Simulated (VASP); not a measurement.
# SrMg (P4/mmm) in VASP: further runs

The runs below take SrMg through single point, with PBEsol.

Everything below comes from runs of VASP 6.6.1. Logs are shortened: lines on timing, memory, paths and dates and some standing lists are left out, and cuts for length are marked.

### Step 1. The crystal as given

Symmetry: P4/mmm, No. 123, tetragonal system. Conventional cell: a = 4.378 Å, b = 4.378 Å, c = 3.095 Å, α = 90.00°, β = 90.00°, γ = 90.00°. Around Sr (site symmetry 4/mmm) lie 2 Sr at 3.10 Å and 8 Mg at 3.46 Å. Mg (site symmetry 4/mmm) has 2 Mg at 3.10 Å and 8 Sr at 3.46 Å as nearest neighbours.

### Step 2. Single point, PBEsol

Contents of INCAR:

```
PREC     = Accurate       # precision mode
ENCUT    = 520            # plane-wave cutoff, eV
EDIFF    = 1E-7           # SCF threshold, eV
ISMEAR   = 0              # smearing method
SIGMA    = 0.15           # smearing width, eV
LREAL    = F              # projectors in reciprocal space
LASPH    = T              # aspherical terms in the spheres
NELM     = 80             # most SCF steps
ALGO     = Fast           # electronic algorithm
ISIF     = 2              # what is computed and relaxed
LWAVE    = F              # write WAVECAR
LCHARG   = F              # write CHGCAR
GGA      = PS             # functional
NBANDS   = 13             # bands
```

Contents of KPOINTS:

```
Automatic mesh
0
Gamma
  14 14 14
```

Contents of POSCAR:

```
SrMg
1.0
    4.3778223665      0.0000000000      0.0000000000
    0.0000000000      4.3778223665      0.0000000000
    0.0000000000      0.0000000000      3.0951204131
Sr Mg
1 1
Direct
    0.5000000000      0.5000000000      0.5000000000
    0.0000000000      0.0000000000      0.0000000000
```

Potentials or basis: VASP PAW PBE potentials, release 64 (Sr_sv, Mg).

Run with:

```sh
$ cat potpaw_PBE.64/Sr_sv/POTCAR potpaw_PBE.64/Mg/POTCAR > POTCAR
$ mpirun -np 1 vasp_std > vasp.out
```

OUTCAR:

```text
PREC = Accurate
   ENCUT = 520
   EDIFF = 1E-7
   ISMEAR = 0
   LREAL = F
   LASPH = T
   NELM = 80
   ISIF = 2
   GGA = PS

 ion  position               nearest neighbor table
   1  0.500  0.500  0.500-   2 3.46   2 3.46   2 3.46   2 3.46   2 3.46   2 3.46   2 3.46   2 3.46

   2  0.000  0.000  0.000-   1 3.46   1 3.46   1 3.46   1 3.46   1 3.46   1 3.46   1 3.46   1 3.46

  LATTYP: Found a simple tetragonal cell.
 ALAT       =     4.3778223665
 C/A-ratio  =     0.7070000000

  Lattice vectors:

 A1 = (   4.3778223665,   0.0000000000,   0.0000000000)
 A2 = (   0.0000000000,   4.3778223665,   0.0000000000)
 A3 = (   0.0000000000,   0.0000000000,   3.0951204131)

Analysis of symmetry for initial positions (statically):
=====================================================================
 Subroutine PRICEL returns:
 Original cell was already a primitive cell.

 Routine SETGRP: Setting up the symmetry group for a
 simple tetragonal supercell.

 Subroutine GETGRP returns: Found 16 space group operations
 (whereof 16 operations were pure point group operations)
 out of a pool of 16 trial point group operations.

The static configuration has the point symmetry D_4h.

Analysis of symmetry for dynamics (positions and initial velocities):
=====================================================================
 Subroutine PRICEL returns:
 Original cell was already a primitive cell.

 Routine SETGRP: Setting up the symmetry group for a
 simple tetragonal supercell.

 Subroutine GETGRP returns: Found 16 space group operations
 (whereof 16 operations were pure point group operations)
 out of a pool of 16 trial point group operations.

The dynamic configuration has the point symmetry D_4h.

 Subroutine INISYM returns: Found 16 space group operations
 (whereof 16 operations are pure point group operations),
 and found     1 'primitive' translations

----------------------------------------------------------------------------------------

                                     Primitive cell

  volume of cell :      59.3190

  direct lattice vectors                    reciprocal lattice vectors
     4.377822367  0.000000000  0.000000000     0.228424069  0.000000000  0.000000000
     0.000000000  4.377822367  0.000000000     0.000000000  0.228424069  0.000000000
     0.000000000  0.000000000  3.095120413     0.000000000  0.000000000  0.323089207

  length of vectors
     4.377822367  4.377822367  3.095120413     0.228424069  0.228424069  0.323089207

  position of ions in fractional coordinates (direct lattice)
     0.500000000  0.500000000  0.500000000
     0.000000000  0.000000000  0.000000000

  ion indices of the primitive-cell ions
   primitive index   ion index
                 1           1
                 2           2

----------------------------------------------------------------------------------------

 KPOINTS: Automatic mesh

Automatic generation of k-mesh.
 Grid dimensions read from file:
 generate k-points for:   14   14   14

 Generating k-lattice:

  Cartesian coordinates                     Fractional coordinates (reciprocal lattice)
     0.016316005  0.000000000  0.000000000     0.071428571  0.000000000  0.000000000
     0.000000000  0.016316005  0.000000000     0.000000000  0.071428571  0.000000000
     0.000000000  0.000000000  0.023077801     0.000000000  0.000000000  0.071428571

  Length of vectors
     0.016316005  0.016316005  0.023077801

  Shift w.r.t. Gamma in fractional coordinates (k-lattice)
     0.000000000  0.000000000  0.000000000

 Subroutine IBZKPT returns following result:
 ===========================================

 Found    288 irreducible k-points:

 Following reciprocal coordinates:
            Coordinates               Weight
  0.000000  0.000000  0.000000      1.000000
  0.071429  0.000000  0.000000      4.000000
  0.142857  0.000000  0.000000      4.000000
  0.214286  0.000000  0.000000      4.000000
  0.285714  0.000000  0.000000      4.000000
  0.357143  0.000000  0.000000      4.000000
[... 16 lines left out ...]
  0.285714  0.214286  0.000000      8.000000
  0.357143  0.214286  0.000000      8.000000
 [... further k-points ...]
   k-points           NKPTS =    288   k-points in BZ     NKDIM =    288   number of bands    NBANDS=     13
   number of dos      NEDOS =    301   number of ions     NIONS =      2
   total plane-waves  NPLWV =  31104
   dimension x,y,z NGX =    36 NGY =   36 NGZ =   24
   dimension x,y,z NGXF=    72 NGYF=   72 NGZF=   48
   ions per type =               1   1
   NGX,Y,Z   is equivalent  to a cutoff of  13.67, 13.67, 12.89 a.u.
   NGXF,Y,Z  is equivalent  to a cutoff of  27.34, 27.34, 25.78 a.u.
 SYSTEM =  unknown system
   PREC   = accura    normal or accurate (medium, high low for compatibility)
   ISTART =      0    job   : 0-new  1-cont  2-samecut
   ICHARG =      2    charge: 1-file 2-atom 10-const
   ISPIN  =      1    spin polarized calculation?
   LNONCOLLINEAR =      F non collinear calculations
   LSORBIT =      F    spin-orbit coupling
   LASPH  =      T    aspherical Exc in radial PAW
   ENCUT  =  520.0 eV  38.22 Ry    6.18 a.u.   8.14  8.14  5.75*2*pi/ulx,y,z
   NELM   =     80;   NELMIN=  2; NELMDL= -5     # of ELM steps
   EDIFF  = 0.1E-06   stopping-criterion for ELM
   LREAL  =      F    real-space projection
   EDIFFG = 0.1E-05   stopping-criterion for IOM
   NSW    =      0    number of steps for IOM
   IBRION =     -1    ionic relax: 0-MD 1-quasi-New 2-CG
   NFREE  =      0    steps in history (QN), initial steepest desc. (CG)
   ISIF   =      2    stress and relaxation
   ISYM   =      2    0-nonsym 1-usesym 2-fastsym
   POTIM  = 0.5000    time-step for ionic-motion
   TEBEG  =    0.0;   TEEND  =   0.0 temperature during run
   PSTRESS=    0.0 pullay stress
   NELECT =      12.0000    total number of electrons
   NUPDOWN=      -1.0000    fix difference up-down
   EMIN   =  10.00;   EMAX   =-10.00  energy-range for DOS
   EFERMI =   0.00;   METHOD = LEGACY
   ISMEAR =     0;   SIGMA  =   0.15  broadening in eV -4-tet -1-fermi 0-gaus
   EFERMI_NEDOS =   21; number of points for ismear=-14 and -15
   IALGO  =     68    algorithm
   IMIX   =      4    mixing-type and parameters
     AMIX     =   0.40;   BMIX     =  1.00
     AMIX_MAG =   1.60;   BMIX_MAG =  1.00
  volume/ion in A,a.u.               =      29.66       200.15
  Fermi-wavevector in a.u.,A,eV,Ry     =   0.961031  1.816085 12.566071  0.923580
  Thomas-Fermi vector in A             =   2.090367
   LORBIT       =      0    0 simple, 1 ext, 2 COOP (PROOUT), +10 PAW based schemes
   GGA     = PS    functional components
   LHFCALC =     F    Hartree Fock is set to
   AEXX    =    0.0000 exact exchange contribution
   IVDW    =     0    specifies the selected vdW correction
   LEPSILON=     F    determine dielectric tensor
   LRPA    =     F    only Hartree local field effects (RPA)
 non-spin polarized calculation
 RMM-DIIS sequential band-by-band and
 Gauss-broadening in eV      SIGMA  =   0.15
  energy-cutoff  :      520.00
  volume of cell :       59.32
 maximum number of plane-waves:      1644
 NGX is ok and might be reduce to    36
   NGX = 17   NGY = 17   NGZ = 11

 number of electron      12.0000000 magnetization

 Free energy of the ion-electron system (eV)
  ---------------------------------------------------
  ext. energy  EPLUGINS =         0.00000000
  ---------------------------------------------------
  free energy    TOTEN  =        -3.15471600 eV

  energy without entropy =       -3.13215057  energy(sigma->0) =       -3.14343328

 E-fermi :   2.5866     XC(G=0):  -8.7150

 val. band max:        2.5841138328   @ k =   0.1429   0.1429   0.0714
 cond. band min:       2.5921279971   @ k =   0.5000   0.2857   0.0714
 fundamental gap:      0.0080141643
 Fermi energy:         2.5865619405

 k-point     1 :       0.0000    0.0000    0.0000
  band No.  band energies     occupation
      1     -33.1781      2.00000
      2     -15.1360      2.00000
      3     -15.1360      2.00000
      4     -14.5561      2.00000
      5      -2.5740      2.00000
      6       2.7710      0.08207
      7       3.0983      0.00000
      8       5.2992      0.00000
      9       5.2992      0.00000
     10       5.9858      0.00000
     11       8.6499      0.00000
     12       9.3889      0.00000
     13       9.3889      0.00000

 k-point     2 :       0.0714    0.0000    0.0000
  band No.  band energies     occupation
      1     -33.1779      2.00000
      2     -15.1419      2.00000
      3     -15.1355      2.00000
      4     -14.5559      2.00000
      5      -2.5231      2.00000
      6       2.7172      0.21802
      7       3.0815      0.00000
      8       5.0267      0.00000
      9       5.2685      0.00000
     10       6.3015      0.00000
     11       8.7890      0.00000
     12       9.3333      0.00000
     13       9.3949      0.00000

 k-point     3 :       0.1429    0.0000    0.0000
  band No.  band energies     occupation
      1     -33.1774      2.00000
      2     -15.1582      2.00000
      3     -15.1340      2.00000
      4     -14.5553      2.00000
      5      -2.3724      2.00000
      6       2.4775      1.69624
      7       3.1051      0.00000
      8       4.6148      0.00000
      9       5.2521      0.00000
     10       6.8393      0.00000
     11       9.0697      0.00000
     12       9.1903      0.00000
     13       9.4117      0.00000

 k-point     4 :       0.2143    0.0000    0.0000
  band No.  band energies     occupation
      1     -33.1765      2.00000
      2     -15.1816      2.00000
      3     -15.1319      2.00000
      4     -14.5545      2.00000
      5      -2.1278      2.00000
      6       2.0402      2.00000
      7       3.1942      0.00000
      8       4.2423      0.00000
      9       5.3561      0.00000
     10       7.4087      0.00000
     11       9.0087      0.00000
     12       9.1815      0.00000
     13       9.4362      0.00000

 k-point     5 :       0.2857    0.0000    0.0000
  band No.  band energies     occupation
      1     -33.1756      2.00000
      2     -15.2074      2.00000
      3     -15.1295      2.00000
      4     -14.5536      2.00000
      5      -1.7987      2.00000
      6       1.4902      2.00000
      7       3.3055      0.00000
      8       3.9389      0.00000
      9       5.6144      0.00000
     10       7.9581      0.00000
     11       8.8321      0.00000
     12       8.9258      0.00000
     13       9.4639      0.00000
[... 257 lines left out ...]
 k-point    22 :       0.2143    0.2143    0.0000
  band No.  band energies     occupation
      1     -33.1750      2.00000
      2     -15.1785      2.00000
      3     -15.1737      2.00000
      4     -14.5529      2.00000
      5      -1.7311      2.00000
      6       2.1650      1.99993
      7       2.3706      1.95826
      8       3.7301      0.00000
      9       6.6466      0.00000
     10       7.0772      0.00000
     11       9.0186      0.00000
     12       9.1444      0.00000
     13       9.4910      0.00000

 k-point    23 :       0.2857    0.2143    0.0000
  band No.  band energies     occupation
      1     -33.1741      2.00000
      2     -15.2013      2.00000
      3     -15.1728      2.00000
      4     -14.5519      2.00000
      5      -1.4472      2.00000
      6       1.6774      2.00000
      7       2.4820      1.67557
      8       3.6375      0.00000
      9       6.7859      0.00000
     10       7.3757      0.00000
     11       8.8958      0.00000
     12       9.1385      0.00000
     13       9.2918      0.00000

 k-point    24 :       0.3571    0.2143    0.0000
  band No.  band energies     occupation
      1     -33.1733      2.00000
      2     -15.2235      2.00000
      3     -15.1701      2.00000
      4     -14.5511      2.00000
      5      -1.1177      2.00000
      6       1.1611      2.00000
      7       2.6498      0.55101
      8       3.5392      0.00000
      9       6.8756      0.00000
     10       7.7350      0.00000
     11       8.7664      0.00000
     12       8.9129      0.00000
     13       9.1664      0.00000

 [... further k-points ...]
[... 5 lines left out ...]
  --------------------------------------------------------------------------------------
  -------------------------------------------------------------------------------------
  Total        0.3536724      0.3536724      4.7849158      0.0000000     -0.0000000      0.0000000
  in kB        9.5525183      9.5525183    129.2382465      0.0000000     -0.0000000      0.0000000
  external PRESSURE =      49.4477611 kB  Pullay stress =       0.0000000 kB

 VOLUME and BASIS-vectors are now :
 -----------------------------------------------------------------------------
  energy-cutoff  :      520.00
  volume of cell :       59.32
      direct lattice vectors                 reciprocal lattice vectors
     4.377822367  0.000000000  0.000000000     0.228424069  0.000000000  0.000000000
     0.000000000  4.377822367  0.000000000     0.000000000  0.228424069  0.000000000
     0.000000000  0.000000000  3.095120413     0.000000000  0.000000000  0.323089207

 POSITION                                       TOTAL-FORCE (eV/Angst)
 -----------------------------------------------------------------------------------
      2.18891      2.18891      1.54756         0.000000      0.000000      0.000000
      0.00000      0.00000      0.00000         0.000000      0.000000      0.000000
 -----------------------------------------------------------------------------------
    total drift:                                0.000000      0.000000      0.000000

  FREE ENERGIE OF THE ION-ELECTRON SYSTEM (eV)
  ---------------------------------------------------
  free  energy   TOTEN  =        -3.1547159988 eV

  energy  without entropy=       -3.1321505665  energy(sigma->0) =       -3.14343328
```

Run time: 2 min. Hardware: 1 thread of Intel Xeon 6975P-C (Granite Rapids), shared host; peak memory 0.38 GiB.

What came out:

```
Free energy            : -3.1547 eV
Pressure               : 4.9 GPa
Band gap on the k mesh : none (metal or under the smearing width)
```

Levels at points of the mesh, in eV from the Fermi level:
| k point | band 2 | band 3 | band 4 | band 5 | band 6 | band 7 | band 8 | band 9 | band 10 | band 11 |
| --- | --- | --- | --- | --- | --- | --- | --- | --- | --- | --- |
| (0.00, 0.00, 0.00) | -17.72 | -17.72 | -17.14 | -5.16 | 0.18 | 0.51 | 2.71 | 2.71 | 3.40 | 6.06 |
| (0.50, 0.00, 0.00) | -17.84 | -17.71 | -17.14 | -3.24 | -2.59 | 0.91 | 0.95 | 4.55 | 4.56 | 5.98 |
| (0.50, 0.50, 0.00) | -17.82 | -17.82 | -17.13 | -3.16 | -0.43 | -0.43 | -0.17 | 3.94 | 5.14 | 6.21 |
| (0.00, 0.00, 0.50) | -18.84 | -17.48 | -17.48 | -1.50 | -0.82 | 1.09 | 1.09 | 2.68 | 5.00 | 5.53 |
| (0.50, 0.00, 0.50) | -18.82 | -17.57 | -17.48 | -1.66 | 0.28 | 1.16 | 1.53 | 1.66 | 3.27 | 5.87 |
| (0.50, 0.50, 0.50) | -18.81 | -17.56 | -17.56 | -0.72 | -0.72 | -0.24 | 1.86 | 3.83 | 3.83 | 5.49 |

Caveat: the PAW data sets were made with another functional, which shifts forces and pressure a little.

(Continued in part 2 of 2.)
